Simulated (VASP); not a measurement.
# TiOs (R3m) in VASP: single point with PBEsol

Aim: the single point of TiOs with PBEsol.

All numbers are computed with VASP 6.6.1; they aren't measurements. Logs are shortened: lines on timing, memory, paths and dates and some standing lists are left out, and cuts for length are marked.

### 1 The cell of the first run

It takes space group R3m (No. 160, trigonal). The conventional cell has a = 4.356 Å, b = 4.356 Å, c = 5.335 Å, α = 90.00°, β = 90.00°, γ = 120.00°. Ti (site symmetry 3m) has 8 Os at 2.60 to 2.73 Å and 6 Ti at 3.08 Å within 3.4 Å. Os (site symmetry 3m) has 8 Ti at 2.60 to 2.73 Å and 6 Os at 3.08 Å within 3.4 Å.

### 2 Single point, PBEsol

File INCAR:

```
SYSTEM = TiOs
  ALGO = Normal
  EDIFF = 1E-6
  ENCUT = 600
  GGA = PS
  GGA_COMPAT = .False.
  ISIF = 2
  ISMEAR = 0
  LASPH = .True.
  LCHARG = .False.
  LREAL = .False.
  LWAVE = .False.
  NBANDS = 17
  NELM = 120
  PREC = Accurate
  SIGMA = 0.15
```

File KPOINTS:

```
k-points
0
Gamma
  6 6 6
  0 0 0
```

File POSCAR:

```
TiOs
1.0
    3.0800000000      0.0000000000      0.0000000000
    0.0000000000      3.0800000000      0.0000000000
    0.0000000000      0.0000000000      3.0800000000
Ti Os
1 1
Direct
    0.4882842884      0.4882842884      0.4882842884
    0.0000000000      0.0000000000      0.0000000000
```

Potentials or basis: VASP PAW PBE potentials, release 64 (Ti_sv, Os).

Command:

```
$ cat potpaw_PBE.64/Ti_sv/POTCAR potpaw_PBE.64/Os/POTCAR > POTCAR
$ mpirun -np 1 vasp_std > vasp.out
```

OUTCAR:

```text
SYSTEM = TiOs
   EDIFF = 1E-6
   ENCUT = 600
   GGA = PS
   ISIF = 2
   ISMEAR = 0
   LASPH = .True.
   LREAL = .False.
   NELM = 120
   PREC = Accurate

 ion  position               nearest neighbor table
   1  0.488  0.488  0.488-   2 2.60   2 2.65   2 2.65   2 2.65   2 2.69   2 2.69   2 2.69   2 2.73

   2  0.000  0.000  0.000-   1 2.60   1 2.65   1 2.65   1 2.65   1 2.69   1 2.69   1 2.69   1 2.73

  LATTYP: Found a simple cubic cell.
 ALAT       =     3.0800000000

  Lattice vectors:

 A1 = (   3.0800000000,   0.0000000000,   0.0000000000)
 A2 = (   0.0000000000,   3.0800000000,   0.0000000000)
 A3 = (   0.0000000000,   0.0000000000,   3.0800000000)

Analysis of symmetry for initial positions (statically):
=====================================================================
 Subroutine PRICEL returns:
 Original cell was already a primitive cell.

 Routine SETGRP: Setting up the symmetry group for a
 simple cubic supercell.

 Subroutine GETGRP returns: Found  6 space group operations
 (whereof  6 operations were pure point group operations)
 out of a pool of 48 trial point group operations.

The static configuration has the point symmetry C_3v.

Analysis of symmetry for dynamics (positions and initial velocities):
=====================================================================
 Subroutine PRICEL returns:
 Original cell was already a primitive cell.

 Routine SETGRP: Setting up the symmetry group for a
 simple cubic supercell.

 Subroutine GETGRP returns: Found  6 space group operations
 (whereof  6 operations were pure point group operations)
 out of a pool of 48 trial point group operations.

The dynamic configuration has the point symmetry C_3v.

 Subroutine INISYM returns: Found  6 space group operations
 (whereof  6 operations are pure point group operations),
 and found     1 'primitive' translations

----------------------------------------------------------------------------------------

                                     Primitive cell

  volume of cell :      29.2181

  direct lattice vectors                    reciprocal lattice vectors
     3.080000000  0.000000000  0.000000000     0.324675325  0.000000000  0.000000000
     0.000000000  3.080000000  0.000000000     0.000000000  0.324675325  0.000000000
     0.000000000  0.000000000  3.080000000     0.000000000  0.000000000  0.324675325

  length of vectors
     3.080000000  3.080000000  3.080000000     0.324675325  0.324675325  0.324675325

  position of ions in fractional coordinates (direct lattice)
     0.488284288  0.488284288  0.488284288
     0.000000000  0.000000000  0.000000000

  ion indices of the primitive-cell ions
   primitive index   ion index
                 1           1
                 2           2

----------------------------------------------------------------------------------------

 KPOINTS: k-points

Automatic generation of k-mesh.
 Grid dimensions read from file:
 generate k-points for:    6    6    6

 Generating k-lattice:

  Cartesian coordinates                     Fractional coordinates (reciprocal lattice)
     0.054112554  0.000000000  0.000000000     0.166666667  0.000000000  0.000000000
     0.000000000  0.054112554  0.000000000     0.000000000  0.166666667  0.000000000
     0.000000000  0.000000000  0.054112554     0.000000000  0.000000000  0.166666667

  Length of vectors
     0.054112554  0.054112554  0.054112554

  Shift w.r.t. Gamma in fractional coordinates (k-lattice)
     0.000000000  0.000000000  0.000000000

 Subroutine IBZKPT returns following result:
 ===========================================

 Found     32 irreducible k-points:

 Following reciprocal coordinates:
            Coordinates               Weight
  0.000000  0.000000  0.000000      1.000000
  0.166667  0.000000  0.000000      6.000000
  0.333333  0.000000  0.000000      6.000000
  0.500000  0.000000  0.000000      3.000000
  0.166667  0.166667  0.000000      6.000000
 -0.166667  0.166667  0.000000      6.000000
[... 16 lines left out ...]
 -0.166667  0.333333  0.333333      6.000000
  0.500000  0.333333  0.166667     12.000000
 [... further k-points ...]
   k-points           NKPTS =     32   k-points in BZ     NKDIM =     32   number of bands    NBANDS=     17
   number of dos      NEDOS =    301   number of ions     NIONS =      2
   total plane-waves  NPLWV =  21952
   dimension x,y,z NGX =    28 NGY =   28 NGZ =   28
   dimension x,y,z NGXF=    56 NGYF=   56 NGZF=   56
   ions per type =               1   1
   NGX,Y,Z   is equivalent  to a cutoff of  15.11, 15.11, 15.11 a.u.
   NGXF,Y,Z  is equivalent  to a cutoff of  30.23, 30.23, 30.23 a.u.
 SYSTEM =  TiOs
   PREC   = accura    normal or accurate (medium, high low for compatibility)
   ISTART =      0    job   : 0-new  1-cont  2-samecut
   ICHARG =      2    charge: 1-file 2-atom 10-const
   ISPIN  =      1    spin polarized calculation?
   LNONCOLLINEAR =      F non collinear calculations
   LSORBIT =      F    spin-orbit coupling
   LASPH  =      T    aspherical Exc in radial PAW
   ENCUT  =  600.0 eV  44.10 Ry    6.64 a.u.   6.15  6.15  6.15*2*pi/ulx,y,z
   NELM   =    120;   NELMIN=  2; NELMDL= -5     # of ELM steps
   EDIFF  = 0.1E-05   stopping-criterion for ELM
   LREAL  =      F    real-space projection
   EDIFFG = 0.1E-04   stopping-criterion for IOM
   NSW    =      0    number of steps for IOM
   IBRION =     -1    ionic relax: 0-MD 1-quasi-New 2-CG
   NFREE  =      0    steps in history (QN), initial steepest desc. (CG)
   ISIF   =      2    stress and relaxation
   ISYM   =      2    0-nonsym 1-usesym 2-fastsym
   POTIM  = 0.5000    time-step for ionic-motion
   TEBEG  =    0.0;   TEEND  =   0.0 temperature during run
   PSTRESS=    0.0 pullay stress
   NELECT =      20.0000    total number of electrons
   NUPDOWN=      -1.0000    fix difference up-down
   EMIN   =  10.00;   EMAX   =-10.00  energy-range for DOS
   EFERMI =   0.00;   METHOD = LEGACY
   ISMEAR =     0;   SIGMA  =   0.15  broadening in eV -4-tet -1-fermi 0-gaus
   EFERMI_NEDOS =   21; number of points for ismear=-14 and -15
   IALGO  =     38    algorithm
   IMIX   =      4    mixing-type and parameters
     AMIX     =   0.40;   BMIX     =  1.00
     AMIX_MAG =   1.60;   BMIX_MAG =  1.00
  volume/ion in A,a.u.               =      14.61        98.59
  Fermi-wavevector in a.u.,A,eV,Ry     =   1.442782  2.726463 28.322167  2.081621
  Thomas-Fermi vector in A             =   2.561264
   LORBIT       =      0    0 simple, 1 ext, 2 COOP (PROOUT), +10 PAW based schemes
   GGA     = PS    functional components
   LHFCALC =     F    Hartree Fock is set to
   AEXX    =    0.0000 exact exchange contribution
   IVDW    =     0    specifies the selected vdW correction
   LEPSILON=     F    determine dielectric tensor
   LRPA    =     F    only Hartree local field effects (RPA)
 non-spin polarized calculation
 Gauss-broadening in eV      SIGMA  =   0.15
  energy-cutoff  :      600.00
  volume of cell :       29.22
 maximum number of plane-waves:       992
 NGX is ok and might be reduce to    28
   NGX = 13   NGY = 13   NGZ = 13

 number of electron      20.0000000 magnetization

 Free energy of the ion-electron system (eV)
  ---------------------------------------------------
  ext. energy  EPLUGINS =         0.00000000
  ---------------------------------------------------
  free energy    TOTEN  =       -21.99037786 eV

  energy without entropy =      -21.98565126  energy(sigma->0) =      -21.98801456

 E-fermi :   9.3535     XC(G=0): -13.2252

 val. band max:        9.2607129560   @ k =   0.5000   0.5000   0.1667
 cond. band min:       9.6159815836   @ k =   0.5000   0.1667   0.0000
 fundamental gap:      0.3552686276
 Fermi energy:         9.3535359442

 k-point     1 :       0.0000    0.0000    0.0000
  band No.  band energies     occupation
      1     -47.4858      2.00000
      2     -23.7287      2.00000
      3     -23.7284      2.00000
      4     -23.7284      2.00000
      5       0.7128      2.00000
      6       3.9647      2.00000
[... 9 lines left out ...]
     16      18.2503      0.00000
     17      18.2561      0.00000

 k-point     2 :       0.1667    0.0000    0.0000
  band No.  band energies     occupation
      1     -47.4792      2.00000
      2     -23.7917      2.00000
      3     -23.7272      2.00000
      4     -23.7270      2.00000
      5       1.3024      2.00000
      6       4.2443      2.00000
[... 9 lines left out ...]
     16      16.4142      0.00000
     17      19.9691      0.00000

 k-point     3 :       0.3333    0.0000    0.0000
  band No.  band energies     occupation
      1     -47.4658      2.00000
      2     -23.9161      2.00000
      3     -23.7243      2.00000
      4     -23.7240      2.00000
      5       2.7502      2.00000
      6       4.9800      2.00000
[... 9 lines left out ...]
     16      13.7119      0.00000
     17      23.2680      0.00000

 k-point     4 :       0.5000    0.0000    0.0000
  band No.  band energies     occupation
      1     -47.4592      2.00000
      2     -23.9774      2.00000
      3     -23.7229      2.00000
      4     -23.7225      2.00000
      5       3.7430      2.00000
      6       5.5537      2.00000
[... 9 lines left out ...]
     16      12.9268      0.00000
     17      25.2169      0.00000
[... 343 lines left out ...]
      1     -47.4462      2.00000
      2     -23.8845      2.00000
      3     -23.8736      2.00000
      4     -23.7634      2.00000
      5       4.2647      2.00000
      6       5.0726      2.00000
[... 9 lines left out ...]
     16      16.2419      0.00000
     17      18.3960      0.00000

 k-point    23 :      -0.1667    0.3333    0.3333
  band No.  band energies     occupation
      1     -47.4462      2.00000
      2     -23.8848      2.00000
      3     -23.8734      2.00000
      4     -23.7634      2.00000
      5       4.2640      2.00000
      6       5.0772      2.00000
[... 9 lines left out ...]
     16      16.2339      0.00000
     17      18.4090      0.00000

 k-point    24 :       0.5000    0.3333    0.1667
  band No.  band energies     occupation
      1     -47.4412      2.00000
      2     -23.9315      2.00000
      3     -23.8707      2.00000
      4     -23.7586      2.00000
      5       4.5397      2.00000
      6       4.6209      2.00000
[... 9 lines left out ...]
     16      14.4900      0.00000
     17      18.7043      0.00000

 [... further k-points ...]

------------------------ aborting loop because EDIFF is reached ----------------------------------------

  FORCE on cell =-STRESS in cart. coord.  units (eV):
  Direction    XX          YY          ZZ          XY          YZ          ZX
  --------------------------------------------------------------------------------------
  -------------------------------------------------------------------------------------
  Total       -0.7895949     -0.7895949     -0.7895949      0.0194450      0.0194450      0.0194450
  in kB      -43.2974920    -43.2974920    -43.2974920      1.0662659      1.0662659      1.0662659
  external PRESSURE =     -43.2974920 kB  Pullay stress =       0.0000000 kB

 VOLUME and BASIS-vectors are now :
 -----------------------------------------------------------------------------
  energy-cutoff  :      600.00
  volume of cell :       29.22
      direct lattice vectors                 reciprocal lattice vectors
     3.080000000  0.000000000  0.000000000     0.324675325  0.000000000  0.000000000
     0.000000000  3.080000000  0.000000000     0.000000000  0.324675325  0.000000000
     0.000000000  0.000000000  3.080000000     0.000000000  0.000000000  0.324675325

 POSITION                                       TOTAL-FORCE (eV/Angst)
 -----------------------------------------------------------------------------------
      1.50392      1.50392      1.50392         0.234305      0.234305      0.234305
      0.00000      0.00000      0.00000        -0.234305     -0.234305     -0.234305
 -----------------------------------------------------------------------------------
    total drift:                               -0.000048     -0.000048     -0.000048

  FREE ENERGIE OF THE ION-ELECTRON SYSTEM (eV)
  ---------------------------------------------------
  free  energy   TOTEN  =       -21.9903778594 eV

  energy  without entropy=      -21.9856512634  energy(sigma->0) =      -21.98801456
```

Wall time 56 s (1 thread of Intel Xeon 8259CL, shared host); peak memory 0.14 GiB.

What came out:

```yaml
Free_energy: -21.9904 eV
Pressure: -4.3 GPa
Largest_force: 0.406 eV/Å
Band_gap_on_the_k_mesh: zero (bands 10 and 11 overlap by 1.10 eV)
```

Forces on the atoms (eV/Å):
```
Ti   0.234  0.234  0.234
Os  -0.234 -0.234 -0.234
```

Caveat: the cell differs from its parent crystal (all Ti atoms moved +0.062 Å, as atom 1 towards its neighbour atom 2 (Os) at 2.667 Å); the cell stands under tension; the PAW data sets were made with another functional, which shifts forces and pressure a little; spin-orbit coupling is left out, which moves the levels of the heavy elements.

The gap in the log of VASP goes by the Fermi energy; the results here count the filled bands.